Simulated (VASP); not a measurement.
# CaGa2 (P6/mmm) in VASP: further runs

CaGa2 is run at these levels: PBEsol; tasks: single point.

Everything below comes from runs of VASP 6.6.1. Logs are shortened: lines on timing, memory, paths and dates and some standing lists are left out, and cuts for length are marked.

### 1 The cell of the first run

It takes space group P6/mmm (No. 191, hexagonal). Conventional cell: a = 4.210 Å, b = 4.210 Å, c = 4.320 Å, α = 90.00°, β = 90.00°, γ = 120.00°. Ca (site symmetry 6/mmm) has 12 Ga at 3.25 Å and 6 Ca at 4.21 Å within 4.3 Å. Within 3.2 Å of Ga (site symmetry -6m2) lie 3 Ga at 2.43 Å.

### 2 Single point, PBEsol (strained)

Contents of INCAR:

```
ALGO = Normal
EDIFF = 1E-7
ENCUT = 520
GGA = PS
ISIF = 2
ISMEAR = 0
LASPH = T
LCHARG = F
LREAL = F
LWAVE = F
NBANDS = 25
NELM = 100
PREC = Accurate
SIGMA = 0.1
```

Contents of KPOINTS:

```
k-points
0
Gamma
  12 12 10
```

Contents of POSCAR:

```
CaGa2
1.0
    4.2102034315      0.0000000000      0.0000000000
   -2.1051017157      3.6461431268      0.0000000000
    0.0000000000      0.0000000000      4.3203080282
Ca Ga
1 2
Direct
    0.0000000000      0.0000000000      0.0000000000
    0.3333333300      0.6666666700      0.5000000000
    0.6666666700      0.3333333300      0.5000000000
```

Potentials or basis: VASP PAW PBE potentials, release 64 (Ca_sv, Ga_d).

The run is started by

```sh
> cat potpaw_PBE.64/Ca_sv/POTCAR potpaw_PBE.64/Ga_d/POTCAR > POTCAR
> mpirun -np 1 vasp_std > vasp.out
```

OUTCAR:

```text
EDIFF = 1E-7
   ENCUT = 520
   GGA = PS
   ISIF = 2
   ISMEAR = 0
   LASPH = T
   LREAL = F
   NELM = 100
   PREC = Accurate

 ion  position               nearest neighbor table
   1  0.000  0.000  0.000-
   2  0.333  0.667  0.500-   3 2.43   3 2.43   3 2.43
   3  0.667  0.333  0.500-   2 2.43   2 2.43   2 2.43

  LATTYP: Found a hexagonal cell.
 ALAT       =     4.2102034315
 C/A-ratio  =     1.0261518472

  Lattice vectors:

 A1 = (   4.2102034315,   0.0000000000,   0.0000000000)
 A2 = (  -2.1051017157,   3.6461431268,   0.0000000000)
 A3 = (   0.0000000000,   0.0000000000,   4.3203080282)

Analysis of symmetry for initial positions (statically):
=====================================================================
 Subroutine PRICEL returns:
 Original cell was already a primitive cell.

 Routine SETGRP: Setting up the symmetry group for a
 hexagonal supercell.

 Subroutine GETGRP returns: Found 24 space group operations
 (whereof 24 operations were pure point group operations)
 out of a pool of 24 trial point group operations.

The static configuration has the point symmetry D_6h.

Analysis of symmetry for dynamics (positions and initial velocities):
=====================================================================
 Subroutine PRICEL returns:
 Original cell was already a primitive cell.

 Routine SETGRP: Setting up the symmetry group for a
 hexagonal supercell.

 Subroutine GETGRP returns: Found 24 space group operations
 (whereof 24 operations were pure point group operations)
 out of a pool of 24 trial point group operations.

The dynamic configuration has the point symmetry D_6h.

 Subroutine INISYM returns: Found 24 space group operations
 (whereof 24 operations are pure point group operations),
 and found     1 'primitive' translations

----------------------------------------------------------------------------------------

                                     Primitive cell

  volume of cell :      66.3211

  direct lattice vectors                    reciprocal lattice vectors
     4.210203432  0.000000000  0.000000000     0.237518214  0.137131205  0.000000000
    -2.105101716  3.646143127  0.000000000     0.000000000  0.274262410  0.000000000
     0.000000000  0.000000000  4.320308028     0.000000000  0.000000000  0.231464977

  length of vectors
     4.210203432  4.210203431  4.320308028     0.274262410  0.274262410  0.231464977

  position of ions in fractional coordinates (direct lattice)
     0.000000000  0.000000000  0.000000000
     0.333333330  0.666666670  0.500000000
     0.666666670  0.333333330  0.500000000

  ion indices of the primitive-cell ions
   primitive index   ion index
                 1           1
                 2           2
                 3           3

----------------------------------------------------------------------------------------

 KPOINTS: k-points

Automatic generation of k-mesh.
 Grid dimensions read from file:
 generate k-points for:   12   12   10

 Generating k-lattice:

  Cartesian coordinates                     Fractional coordinates (reciprocal lattice)
     0.019793185  0.011427600  0.000000000     0.083333333  0.000000000  0.000000000
     0.000000000  0.022855201  0.000000000     0.000000000  0.083333333  0.000000000
     0.000000000  0.000000000  0.023146498     0.000000000  0.000000000  0.100000000

  Length of vectors
     0.022855201  0.022855201  0.023146498

  Shift w.r.t. Gamma in fractional coordinates (k-lattice)
     0.000000000  0.000000000  0.000000000

 Subroutine IBZKPT returns following result:
 ===========================================

 Found    114 irreducible k-points:

 Following reciprocal coordinates:
            Coordinates               Weight
  0.000000  0.000000  0.000000      1.000000
  0.083333  0.000000  0.000000      6.000000
  0.166667  0.000000  0.000000      6.000000
  0.250000  0.000000  0.000000      6.000000
  0.333333  0.000000  0.000000      6.000000
  0.416667  0.000000  0.000000      6.000000
[... 16 lines left out ...]
  0.250000  0.000000  0.100000     12.000000
  0.333333  0.000000  0.100000     12.000000
 [... further k-points ...]
   k-points           NKPTS =    114   k-points in BZ     NKDIM =    114   number of bands    NBANDS=     25
   number of dos      NEDOS =    301   number of ions     NIONS =      3
   total plane-waves  NPLWV =  32768
   dimension x,y,z NGX =    32 NGY =   32 NGZ =   32
   dimension x,y,z NGXF=    64 NGYF=   64 NGZF=   64
   ions per type =               1   2
   NGX,Y,Z   is equivalent  to a cutoff of  12.64, 12.64, 12.31 a.u.
   NGXF,Y,Z  is equivalent  to a cutoff of  25.27, 25.27, 24.63 a.u.
 SYSTEM =  unknown system
   PREC   = accura    normal or accurate (medium, high low for compatibility)
   ISTART =      0    job   : 0-new  1-cont  2-samecut
   ICHARG =      2    charge: 1-file 2-atom 10-const
   ISPIN  =      1    spin polarized calculation?
   LNONCOLLINEAR =      F non collinear calculations
   LSORBIT =      F    spin-orbit coupling
   LASPH  =      T    aspherical Exc in radial PAW
   ENCUT  =  520.0 eV  38.22 Ry    6.18 a.u.   7.83  7.83  8.03*2*pi/ulx,y,z
   NELM   =    100;   NELMIN=  2; NELMDL= -5     # of ELM steps
   EDIFF  = 0.1E-06   stopping-criterion for ELM
   LREAL  =      F    real-space projection
   EDIFFG = 0.1E-05   stopping-criterion for IOM
   NSW    =      0    number of steps for IOM
   IBRION =     -1    ionic relax: 0-MD 1-quasi-New 2-CG
   NFREE  =      0    steps in history (QN), initial steepest desc. (CG)
   ISIF   =      2    stress and relaxation
   ISYM   =      2    0-nonsym 1-usesym 2-fastsym
   POTIM  = 0.5000    time-step for ionic-motion
   TEBEG  =    0.0;   TEEND  =   0.0 temperature during run
   PSTRESS=    0.0 pullay stress
   NELECT =      36.0000    total number of electrons
   NUPDOWN=      -1.0000    fix difference up-down
   EMIN   =  10.00;   EMAX   =-10.00  energy-range for DOS
   EFERMI =   0.00;   METHOD = LEGACY
   ISMEAR =     0;   SIGMA  =   0.10  broadening in eV -4-tet -1-fermi 0-gaus
   EFERMI_NEDOS =   21; number of points for ismear=-14 and -15
   IALGO  =     38    algorithm
   IMIX   =      4    mixing-type and parameters
     AMIX     =   0.40;   BMIX     =  1.00
     AMIX_MAG =   1.60;   BMIX_MAG =  1.00
  volume/ion in A,a.u.               =      22.11       149.19
  Fermi-wavevector in a.u.,A,eV,Ry     =   1.335442  2.523620 24.264717  1.783406
  Thomas-Fermi vector in A             =   2.464146
   LORBIT       =      0    0 simple, 1 ext, 2 COOP (PROOUT), +10 PAW based schemes
   GGA     = PS    functional components
   LHFCALC =     F    Hartree Fock is set to
   AEXX    =    0.0000 exact exchange contribution
   IVDW    =     0    specifies the selected vdW correction
   LEPSILON=     F    determine dielectric tensor
   LRPA    =     F    only Hartree local field effects (RPA)
 non-spin polarized calculation
 Gauss-broadening in eV      SIGMA  =   0.10
  energy-cutoff  :      520.00
  volume of cell :       66.32
 maximum number of plane-waves:      1802
 NGX is ok and might be reduce to    32
   NGX = 15   NGY = 15   NGZ = 17

 number of electron      36.0000013 magnetization

 Free energy of the ion-electron system (eV)
  ---------------------------------------------------
  ext. energy  EPLUGINS =         0.00000000
  ---------------------------------------------------
  free energy    TOTEN  =       -10.35675333 eV

  energy without entropy =      -10.34743689  energy(sigma->0) =      -10.35209511

 E-fermi :   4.1288     XC(G=0): -10.1718

 val. band max:        4.1259060167   @ k =   0.2500   0.2500   0.1000
 cond. band min:       4.1359667758   @ k =   0.3333   0.0833   0.5000
 fundamental gap:      0.0100607591
 Fermi energy:         4.1287642982

 k-point     1 :       0.0000    0.0000    0.0000
  band No.  band energies     occupation
      1     -36.5921      2.00000
      2     -17.7061      2.00000
      3     -17.6672      2.00000
      4     -17.6672      2.00000
      5     -10.5634      2.00000
      6     -10.4421      2.00000
[... 17 lines left out ...]
     24       8.2204      0.00000
     25       8.7876      0.00000

 k-point     2 :       0.0833    0.0000    0.0000
  band No.  band energies     occupation
      1     -36.5919      2.00000
      2     -17.7056      2.00000
      3     -17.6714      2.00000
      4     -17.6681      2.00000
      5     -10.5629      2.00000
      6     -10.4649      2.00000
[... 17 lines left out ...]
     24       8.1084      0.00000
     25       8.9650      0.00000

 k-point     3 :       0.1667    0.0000    0.0000
  band No.  band energies     occupation
      1     -36.5912      2.00000
      2     -17.7042      2.00000
      3     -17.6831      2.00000
      4     -17.6707      2.00000
      5     -10.5672      2.00000
      6     -10.5100      2.00000
[... 17 lines left out ...]
     24       8.2138      0.00000
     25       8.9721      0.00000

 k-point     4 :       0.2500    0.0000    0.0000
  band No.  band energies     occupation
      1     -36.5902      2.00000
      2     -17.7022      2.00000
      3     -17.6990      2.00000
      4     -17.6743      2.00000
      5     -10.5905      2.00000
      6     -10.5542      2.00000
[... 17 lines left out ...]
     24       8.4448      0.00000
     25       9.5669      0.00000
[... 477 lines left out ...]
 k-point    22 :       0.1667    0.0000    0.1000
  band No.  band energies     occupation
      1     -36.5910      2.00000
      2     -17.7082      2.00000
      3     -17.6827      2.00000
      4     -17.6704      2.00000
      5     -10.5667      2.00000
      6     -10.5100      2.00000
[... 17 lines left out ...]
     24       8.5244      0.00000
     25       9.0472      0.00000

 k-point    23 :       0.2500    0.0000    0.1000
  band No.  band energies     occupation
      1     -36.5901      2.00000
      2     -17.7062      2.00000
      3     -17.6984      2.00000
      4     -17.6740      2.00000
      5     -10.5903      2.00000
      6     -10.5543      2.00000
[... 17 lines left out ...]
     24       8.6039      0.00000
     25       9.9012      0.00000

 k-point    24 :       0.3333    0.0000    0.1000
  band No.  band energies     occupation
      1     -36.5891      2.00000
      2     -17.7143      2.00000
      3     -17.7038      2.00000
      4     -17.6776      2.00000
      5     -10.6223      2.00000
      6     -10.5890      2.00000
[... 17 lines left out ...]
     24       8.8886      0.00000
     25       9.8863      0.00000

 [... further k-points ...]
[... 5 lines left out ...]
  --------------------------------------------------------------------------------------
  -------------------------------------------------------------------------------------
  Total        0.5274665      0.5274665     -0.1867239      0.0000000     -0.0000000      0.0000000
  in kB       12.7424810     12.7424810     -4.5108574      0.0000000     -0.0000000      0.0000000
  external PRESSURE =       6.9913682 kB  Pullay stress =       0.0000000 kB

 VOLUME and BASIS-vectors are now :
 -----------------------------------------------------------------------------
  energy-cutoff  :      520.00
  volume of cell :       66.32
      direct lattice vectors                 reciprocal lattice vectors
     4.210203432  0.000000000  0.000000000     0.237518214  0.137131205  0.000000000
    -2.105101716  3.646143127  0.000000000     0.000000000  0.274262410  0.000000000
     0.000000000  0.000000000  4.320308028     0.000000000  0.000000000  0.231464977

 POSITION                                       TOTAL-FORCE (eV/Angst)
 -----------------------------------------------------------------------------------
      0.00000      0.00000      0.00000        -0.000000      0.000000      0.000000
     -0.00000      2.43076      2.16015         0.000000     -0.000000      0.000000
      2.10510      1.21538      2.16015        -0.000000      0.000000      0.000000
 -----------------------------------------------------------------------------------
    total drift:                               -0.000000      0.000000     -0.000000

  FREE ENERGIE OF THE ION-ELECTRON SYSTEM (eV)
  ---------------------------------------------------
  free  energy   TOTEN  =       -10.3567533300 eV

  energy  without entropy=      -10.3474368855  energy(sigma->0) =      -10.35209511
```

Run time: 2 min. Hardware: 1 thread of Intel Xeon Platinum 8259CL at 2.50GHz (Skylake/Cascade Lake), shared host; peak memory 0.3 GiB.

Results:

* Free energy: -10.3568 eV
* Pressure: 0.7 GPa
* Band gap on the k mesh: zero (band 18 reaches 5.20 eV, above the bottom of band 19 at 3.26 eV)

Caveat: the cell differs from its parent crystal (strained); the PAW data sets were made with another functional, which shifts forces and pressure a little.

### 3 Single point, PBEsol (strained)

Contents of INCAR:

```
SYSTEM = CaGa2
ALGO     = Normal         ! electronic algorithm
EDIFF    = 1E-7           ! SCF threshold, eV
ENCUT    = 520            ! plane-wave cutoff, eV
GGA      = PS             ! functional
ISIF     = 2              ! what is computed and relaxed
ISMEAR   = 0              ! smearing method
LASPH    = .TRUE.         ! aspherical terms in the spheres
LCHARG   = .TRUE.         ! write CHGCAR
LELF     = .TRUE.         ! ELF
LREAL    = .FALSE.        ! projectors in reciprocal space
LVHAR    = .TRUE.       
LWAVE    = .FALSE.        ! write WAVECAR
NBANDS   = 25             ! bands
NELM     = 100            ! most SCF steps
PREC     = Accurate       ! precision mode
SIGMA    = 0.1            ! smearing width, eV
```

Contents of KPOINTS:

```
k-points
0
G
  12 12 10
  0 0 0
```

Contents of POSCAR:

```
CaGa2
1.0
    4.2291935158      0.0000000000      0.0000000000
   -2.1145967579      3.6625890222      0.0000000000
    0.0000000000      0.0000000000      4.2738474046
Ca Ga
1 2
Direct
    0.0000000000      0.0000000000      0.0000000000
    0.3333333300      0.6666666700      0.5000000000
    0.6666666700      0.3333333300      0.5000000000
```

Potentials or basis: VASP PAW PBE potentials, release 64 (Ca_sv, Ga_d).

The run is started by

```sh
> cat potpaw_PBE.64/Ca_sv/POTCAR potpaw_PBE.64/Ga_d/POTCAR > POTCAR
> mpirun -np 1 vasp_std > vasp.out
```

Wall time 1.8 min (1 thread of Intel Xeon Platinum 8259CL at 2.50GHz (Skylake/Cascade Lake), shared host); peak memory 0.3 GiB.

Results (log left out):

* Free energy: -10.3629 eV
* Pressure: 0.5 GPa
* Band gap on the k mesh: zero (band 18 reaches 5.23 eV, above the bottom of band 19 at 3.26 eV)

Stress tensor (GPa, compression positive):
```
 0.97  0.00  0.00
 0.00  0.97  0.00
 0.00  0.00 -0.41
```

Levels at points of the mesh, in eV from the Fermi level:
```csv
k point,band 15,band 16,band 17,band 18,band 19,band 20,band 21,band 22
"(0.00, 0.00, 0.00)",-9.41,-0.31,-0.03,-0.03,0.88,1.35,3.92,3.92
"(0.50, 0.00, 0.00)",-7.14,-6.02,-1.10,0.17,0.21,3.33,3.56,3.94
"(0.00, 0.00, 0.50)",-8.64,-3.91,1.02,1.02,1.97,1.97,2.20,2.84
"(0.50, 0.00, 0.50)",-6.95,-5.22,-1.43,-1.39,-0.87,2.07,4.23,4.58
```

Caveat: the cell differs from its parent crystal (strained); the PAW data sets were made with another functional, which shifts forces and pressure a little.
